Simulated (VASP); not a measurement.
# YTl (Pm-3m) in VASP: a series of runs

Runs on YTl. Level: r2SCAN. Tasks: relaxation of the atoms.

Everything below comes from runs of VASP 6.6.1. Logs are shortened: lines on timing, memory, paths and dates and some standing lists are left out, and cuts for length are marked.

## (1) The cell of the first run

It takes space group Pm-3m (No. 221, cubic). Conventional cell: a = 3.779 Å, b = 3.779 Å, c = 3.779 Å, α = 90.00°, β = 90.00°, γ = 90.00°. Y (site symmetry m-3m) has 8 Tl at 3.27 Å and 6 Y at 3.78 Å within 4.3 Å. Within 4.3 Å of Tl (site symmetry m-3m) lie 8 Y at 3.27 Å and 6 Tl at 3.78 Å.

## (2) Relaxation of the atoms, r2SCAN

The input, POSCAR:

```
YTl
1.0
    3.7790522900      0.0000000000      0.0000000000
    0.0000000000      3.7790522900      0.0000000000
    0.0000000000      0.0000000000      3.7790522900
Y Tl
1 1
Direct
    0.5000000000      0.5000000000      0.5000000000
    0.0000000000      0.0000000000      0.0000000000
```

The input, INCAR.step1:

```
SYSTEM = YTl
ALGO = Normal
EDIFF = 1E-4
ENCUT = 520
GGA = PE
ISMEAR = -1
LASPH = .TRUE.
LCHARG = .FALSE.
LREAL = .FALSE.
LWAVE = .TRUE.
NELM = 60
PREC = Accurate
SIGMA = 0.1
```

The input, INCAR.step2:

```
SYSTEM = YTl
ALGO = Normal
EDIFF = 1E-6
EDIFFG = -0.01
ENCUT = 520
IBRION = 2
ISIF = 2
ISMEAR = -1
ISTART = 1
LASPH = .TRUE.
LCHARG = .FALSE.
LMIXTAU = .TRUE.
LREAL = .FALSE.
LWAVE = .FALSE.
METAGGA = R2SCAN
NELM = 60
NSW = 50
PREC = Accurate
SIGMA = 0.1
```

The input, KPOINTS:

```
k-points
0
G
  9 9 9
  0 0 0
```

Potentials or basis: VASP PAW PBE potentials, release 64 (Y_sv, Tl_d).

Started as:

```console
> cat potpaw_PBE.64/Y_sv/POTCAR potpaw_PBE.64/Tl_d/POTCAR > POTCAR
> cp INCAR.step1 INCAR
> mpirun -np 1 vasp_std > vasp.out
> cp INCAR.step2 INCAR
> mpirun -np 1 vasp_std > vasp.out
```

OUTCAR:

```text
SYSTEM = YTl
   EDIFF = 1E-6
   EDIFFG = -0.01
   ENCUT = 520
   IBRION = 2
   ISIF = 2
   ISMEAR = -1
   ISTART = 1
   LASPH = .TRUE.
   LREAL = .FALSE.
   METAGGA = R2SCAN
   NELM = 60
   NSW = 50
   PREC = Accurate

 ion  position               nearest neighbor table
   1  0.500  0.500  0.500-   2 3.27   2 3.27   2 3.27   2 3.27   2 3.27   2 3.27   2 3.27   2 3.27

   2  0.000  0.000  0.000-   1 3.27   1 3.27   1 3.27   1 3.27   1 3.27   1 3.27   1 3.27   1 3.27

  LATTYP: Found a simple cubic cell.
 ALAT       =     3.7790522900

  Lattice vectors:

 A1 = (   3.7790522900,   0.0000000000,   0.0000000000)
 A2 = (   0.0000000000,   3.7790522900,   0.0000000000)
 A3 = (   0.0000000000,   0.0000000000,   3.7790522900)

Analysis of symmetry for initial positions (statically):
=====================================================================
 Subroutine PRICEL returns:
 Original cell was already a primitive cell.

 Routine SETGRP: Setting up the symmetry group for a
 simple cubic supercell.

 Subroutine GETGRP returns: Found 48 space group operations
 (whereof 48 operations were pure point group operations)
 out of a pool of 48 trial point group operations.

The static configuration has the point symmetry O_h .

Analysis of symmetry for dynamics (positions and initial velocities):
=====================================================================
 Subroutine PRICEL returns:
 Original cell was already a primitive cell.

 Routine SETGRP: Setting up the symmetry group for a
 simple cubic supercell.

 Subroutine GETGRP returns: Found 48 space group operations
 (whereof 48 operations were pure point group operations)
 out of a pool of 48 trial point group operations.

The dynamic configuration has the point symmetry O_h .

 Subroutine INISYM returns: Found 48 space group operations
 (whereof 48 operations are pure point group operations),
 and found     1 'primitive' translations

----------------------------------------------------------------------------------------

                                     Primitive cell

  volume of cell :      53.9695

  direct lattice vectors                    reciprocal lattice vectors
     3.779052290  0.000000000  0.000000000     0.264616608  0.000000000  0.000000000
     0.000000000  3.779052290  0.000000000     0.000000000  0.264616608  0.000000000
     0.000000000  0.000000000  3.779052290     0.000000000  0.000000000  0.264616608

  length of vectors
     3.779052290  3.779052290  3.779052290     0.264616608  0.264616608  0.264616608

  position of ions in fractional coordinates (direct lattice)
     0.500000000  0.500000000  0.500000000
     0.000000000  0.000000000  0.000000000

  ion indices of the primitive-cell ions
   primitive index   ion index
                 1           1
                 2           2

----------------------------------------------------------------------------------------

 KPOINTS: k-points

Automatic generation of k-mesh.
 Grid dimensions read from file:
 generate k-points for:    9    9    9

 Generating k-lattice:

  Cartesian coordinates                     Fractional coordinates (reciprocal lattice)
     0.029401845  0.000000000  0.000000000     0.111111111  0.000000000  0.000000000
     0.000000000  0.029401845  0.000000000     0.000000000  0.111111111  0.000000000
     0.000000000  0.000000000  0.029401845     0.000000000  0.000000000  0.111111111

  Length of vectors
     0.029401845  0.029401845  0.029401845

  Shift w.r.t. Gamma in fractional coordinates (k-lattice)
     0.000000000  0.000000000  0.000000000

 Subroutine IBZKPT returns following result:
 ===========================================

 Found     35 irreducible k-points:

 Following reciprocal coordinates:
            Coordinates               Weight
  0.000000  0.000000  0.000000      1.000000
  0.111111  0.000000  0.000000      6.000000
  0.222222  0.000000  0.000000      6.000000
  0.333333  0.000000  0.000000      6.000000
  0.444444  0.000000  0.000000      6.000000
  0.111111  0.111111  0.000000     12.000000
[... 16 lines left out ...]
  0.333333  0.333333  0.111111     24.000000
  0.444444  0.333333  0.111111     48.000000
 [... further k-points ...]
   k-points           NKPTS =     35   k-points in BZ     NKDIM =     35   number of bands    NBANDS=     16
   number of dos      NEDOS =    301   number of ions     NIONS =      2
   total plane-waves  NPLWV =  21952
   dimension x,y,z NGX =    28 NGY =   28 NGZ =   28
   dimension x,y,z NGXF=    56 NGYF=   56 NGZF=   56
   ions per type =               1   1
   NGX,Y,Z   is equivalent  to a cutoff of  12.32, 12.32, 12.32 a.u.
   NGXF,Y,Z  is equivalent  to a cutoff of  24.64, 24.64, 24.64 a.u.
 SYSTEM =  YTl
   PREC   = accura    normal or accurate (medium, high low for compatibility)
   ISTART =      1    job   : 0-new  1-cont  2-samecut
   ICHARG =      0    charge: 1-file 2-atom 10-const
   ISPIN  =      1    spin polarized calculation?
   LNONCOLLINEAR =      F non collinear calculations
   LSORBIT =      F    spin-orbit coupling
   LASPH  =      T    aspherical Exc in radial PAW
   ENCUT  =  520.0 eV  38.22 Ry    6.18 a.u.   7.03  7.03  7.03*2*pi/ulx,y,z
   NELM   =     60;   NELMIN=  2; NELMDL=  0     # of ELM steps
   EDIFF  = 0.1E-05   stopping-criterion for ELM
   LREAL  =      F    real-space projection
   EDIFFG = -.1E-01   stopping-criterion for IOM
   NSW    =     50    number of steps for IOM
   IBRION =      2    ionic relax: 0-MD 1-quasi-New 2-CG
   NFREE  =      1    steps in history (QN), initial steepest desc. (CG)
   ISIF   =      2    stress and relaxation
   ISYM   =      2    0-nonsym 1-usesym 2-fastsym
   POTIM  = 0.5000    time-step for ionic-motion
   TEBEG  =    0.0;   TEEND  =   0.0 temperature during run
   PSTRESS=    0.0 pullay stress
   NELECT =      24.0000    total number of electrons
   NUPDOWN=      -1.0000    fix difference up-down
   EMIN   =  10.00;   EMAX   =-10.00  energy-range for DOS
   EFERMI =   0.00;   METHOD = LEGACY
   ISMEAR =    -1;   SIGMA  =   0.10  broadening in eV -4-tet -1-fermi 0-gaus
   EFERMI_NEDOS =   21; number of points for ismear=-14 and -15
   IALGO  =     38    algorithm
   IMIX   =      4    mixing-type and parameters
     AMIX     =   0.40;   BMIX     =  1.00
     AMIX_MAG =   1.60;   BMIX_MAG =  1.00
  volume/ion in A,a.u.               =      26.98       182.10
  Fermi-wavevector in a.u.,A,eV,Ry     =   1.249575  2.361354 21.244651  1.561438
  Thomas-Fermi vector in A             =   2.383609
   LORBIT       =      0    0 simple, 1 ext, 2 COOP (PROOUT), +10 PAW based schemes
   METAGGA = R2SCAN    functional components
   LHFCALC =     F    Hartree Fock is set to
   AEXX    =    0.0000 exact exchange contribution
   IVDW    =     0    specifies the selected vdW correction
   LEPSILON=     F    determine dielectric tensor
   LRPA    =     F    only Hartree local field effects (RPA)
 conjugate gradient relaxation of ions
 non-spin polarized calculation
  energy-cutoff  :      520.00
  volume of cell :       53.97
 maximum number of plane-waves:      1466
   NGX = 15   NGY = 15   NGZ = 15

 number of electron      24.0000002 magnetization

 Free energy of the ion-electron system (eV)
  ---------------------------------------------------
  ext. energy  EPLUGINS =         0.00000000
  ---------------------------------------------------
  free energy    TOTEN  =       -74.43883290 eV

  energy without entropy =      -74.39966464  energy(sigma->0) =      -74.41924877

 E-fermi :   6.0297     XC(G=0): -11.1647

 val. band max:        5.9882543959   @ k =   0.3333   0.1111   0.0000
 cond. band min:       6.0454256779   @ k =   0.3333   0.0000   0.0000
 fundamental gap:      0.0571712820
 Fermi energy:         6.0297100996

 k-point     1 :       0.0000    0.0000    0.0000
  band No.  band energies     occupation
      1     -38.8171      2.00000
      2     -18.0681      2.00000
      3     -18.0681      2.00000
      4     -18.0681      2.00000
      5      -6.2144      2.00000
      6      -6.2144      2.00000
[... 8 lines left out ...]
     15       9.0803      0.00000
     16       9.6760      0.00000

 k-point     2 :       0.1111    0.0000    0.0000
  band No.  band energies     occupation
      1     -38.8156      2.00000
      2     -18.0936      2.00000
      3     -18.0664      2.00000
      4     -18.0664      2.00000
      5      -6.2093      2.00000
      6      -6.1805      2.00000
[... 8 lines left out ...]
     15       8.5026      0.00000
     16       9.6648      0.00000

 k-point     3 :       0.2222    0.0000    0.0000
  band No.  band energies     occupation
      1     -38.8119      2.00000
      2     -18.1576      2.00000
      3     -18.0622      2.00000
      4     -18.0622      2.00000
      5      -6.1963      2.00000
      6      -6.0962      2.00000
[... 8 lines left out ...]
     15       8.4729      0.00000
     16       9.6366      0.00000

 k-point     4 :       0.3333    0.0000    0.0000
  band No.  band energies     occupation
      1     -38.8077      2.00000
      2     -18.2291      2.00000
      3     -18.0574      2.00000
      4     -18.0574      2.00000
      5      -6.1814      2.00000
      6      -6.0078      2.00000
[... 8 lines left out ...]
     15       9.3209      0.00000
     16       9.6045      0.00000

 k-point     5 :       0.4444    0.0000    0.0000
  band No.  band energies     occupation
      1     -38.8049      2.00000
      2     -18.2752      2.00000
      3     -18.0542      2.00000
      4     -18.0542      2.00000
      5      -6.1717      2.00000
      6      -6.0213      2.00000
[... 8 lines left out ...]
     15       9.5835      0.00000
     16      10.3909      0.00000

 k-point     6 :       0.1111    0.1111    0.0000
  band No.  band energies     occupation
      1     -38.8142      2.00000
      2     -18.0943      2.00000
      3     -18.0888      2.00000
      4     -18.0646      2.00000
      5      -6.1907      2.00000
      6      -6.1606      2.00000
[... 8 lines left out ...]
     15       9.2776      0.00000
     16       9.4945      0.00000

 k-point     7 :       0.2222    0.1111    0.0000
  band No.  band energies     occupation
      1     -38.8105      2.00000
      2     -18.1549      2.00000
      3     -18.0862      2.00000
      4     -18.0601      2.00000
      5      -6.1739      2.00000
      6      -6.0810      2.00000
[... 8 lines left out ...]
     15       9.0683      0.00000
     16       9.4109      0.00000

 k-point     8 :       0.3333    0.1111    0.0000
  band No.  band energies     occupation
      1     -38.8063      2.00000
      2     -18.2253      2.00000
      3     -18.0805      2.00000
      4     -18.0550      2.00000
      5      -6.1598      2.00000
      6      -6.0286      2.00000
[... 8 lines left out ...]
     15       9.4098      0.00000
     16       9.5082      0.00000

 k-point     9 :       0.4444    0.1111    0.0000
  band No.  band energies     occupation
      1     -38.8036      2.00000
      2     -18.2706      2.00000
      3     -18.0767      2.00000
      4     -18.0516      2.00000
      5      -6.1509      2.00000
      6      -6.0452      2.00000
[... 8 lines left out ...]
     15       9.4196      0.00000
     16      10.4109      0.00000
[... 172 lines left out ...]
 k-point    19 :       0.4444    0.1111    0.1111
  band No.  band energies     occupation
      1     -38.8022      2.00000
      2     -18.2664      2.00000
      3     -18.0743      2.00000
      4     -18.0740      2.00000
      5      -6.1263      2.00000
      6      -6.0623      2.00000
[... 8 lines left out ...]
     15       9.1854      0.00000
     16      10.4621      0.00000

 k-point    20 :       0.2222    0.2222    0.1111
  band No.  band energies     occupation
      1     -38.8055      2.00000
      2     -18.1502      2.00000
      3     -18.1389      2.00000
      4     -18.0783      2.00000
      5      -6.1035      2.00000
      6      -6.0389      2.00000
[... 8 lines left out ...]
     15       8.3900      0.00000
     16      10.3238      0.00000

 k-point    21 :       0.3333    0.2222    0.1111
  band No.  band energies     occupation
      1     -38.8014      2.00000
      2     -18.2124      2.00000
      3     -18.1359      2.00000
      4     -18.0720      2.00000
      5      -6.0861      2.00000
      6      -6.0815      2.00000
[... 8 lines left out ...]
     15       8.6110      0.00000
     16      10.1298      0.00000

 k-point    22 :       0.4444    0.2222    0.1111
  band No.  band energies     occupation
      1     -38.7987      2.00000
      2     -18.2556      2.00000
      3     -18.1307      2.00000
      4     -18.0678      2.00000
      5      -6.1095      2.00000
      6      -6.0787      2.00000
[... 8 lines left out ...]
     15       8.7515      0.00000
     16      10.4573      0.00000

 k-point    23 :       0.3333    0.3333    0.1111
  band No.  band energies     occupation
      1     -38.7974      2.00000
      2     -18.2055      2.00000
      3     -18.1971      2.00000
      4     -18.0650      2.00000
      5      -6.1306      2.00000
      6      -6.0585      2.00000
[... 8 lines left out ...]
     15       8.5389      0.00000
     16      10.0735      0.00000

 k-point    24 :       0.4444    0.3333    0.1111
  band No.  band energies     occupation
      1     -38.7948      2.00000
      2     -18.2433      2.00000
      3     -18.1942      2.00000
      4     -18.0605      2.00000
      5      -6.1627      2.00000
      6      -6.0636      2.00000
[... 8 lines left out ...]
     15       8.5854      0.00000
     16       9.8098      0.00000

 [... further k-points ...]

------------------------ aborting loop because EDIFF is reached ----------------------------------------

  FORCE on cell =-STRESS in cart. coord.  units (eV):
  Direction    XX          YY          ZZ          XY          YZ          ZX
  --------------------------------------------------------------------------------------
  -------------------------------------------------------------------------------------
  Total        0.0748763      0.0748763      0.0748763      0.0000000      0.0000000     -0.0000000
  in kB        2.2228300      2.2228300      2.2228300      0.0000000      0.0000000     -0.0000000
  external PRESSURE =       2.2228300 kB  Pullay stress =       0.0000000 kB

 VOLUME and BASIS-vectors are now :
 -----------------------------------------------------------------------------
  energy-cutoff  :      520.00
  volume of cell :       53.97
      direct lattice vectors                 reciprocal lattice vectors
     3.779052290  0.000000000  0.000000000     0.264616608  0.000000000  0.000000000
     0.000000000  3.779052290  0.000000000     0.000000000  0.264616608  0.000000000
     0.000000000  0.000000000  3.779052290     0.000000000  0.000000000  0.264616608

 POSITION                                       TOTAL-FORCE (eV/Angst)
 -----------------------------------------------------------------------------------
      1.88953      1.88953      1.88953         0.000000      0.000000      0.000000
      0.00000      0.00000      0.00000         0.000000      0.000000      0.000000
 -----------------------------------------------------------------------------------
    total drift:                               -0.000000      0.000000      0.000000

  FREE ENERGIE OF THE ION-ELECTRON SYSTEM (eV)
  ---------------------------------------------------
  free  energy   TOTEN  =       -74.4388329049 eV

  energy  without entropy=      -74.3996646450  energy(sigma->0) =      -74.41924877

 reached required accuracy - stopping structural energy minimisation
```

Run time: 39 s. Hardware: 1 thread of Intel Xeon 6975P-C (Granite Rapids), shared host; peak memory 0.2 GiB.

What came out:

```
Free energy             : -74.4388 eV
Pressure after relaxing : 0.2 GPa
Band gap on the k mesh  : zero (bands 12 and 13 overlap by 2.17 eV)
```

Final structure:
```yaml
crystal:
  lattice:
    - [3.77905, 0.00000, 0.00000]
    - [0.00000, 3.77905, 0.00000]
    - [0.00000, 0.00000, 3.77905]
  atoms:
    - { symbol: Y, position: [0.50000, 0.50000, 0.50000] }
    - { symbol: Tl, position: [0.00000, 0.00000, 0.00000] }
```

Levels at points of the mesh, in eV from the Fermi level:
```tsv
k point	band 10	band 11	band 12	band 13	band 14	band 15
(0.00, 0.00, 0.00)	-9.50	-0.12	-0.12	3.05	3.05	3.05
```

Caveat: the relaxation stopped at its first step, so nothing moved; the PAW data sets were made with another functional, which shifts forces and pressure a little; spin-orbit coupling is left out, which moves the levels of the heavy elements.

(Part 1 of 2 ends here.)

The gap in the log of VASP goes by the Fermi energy; the results here count the filled bands.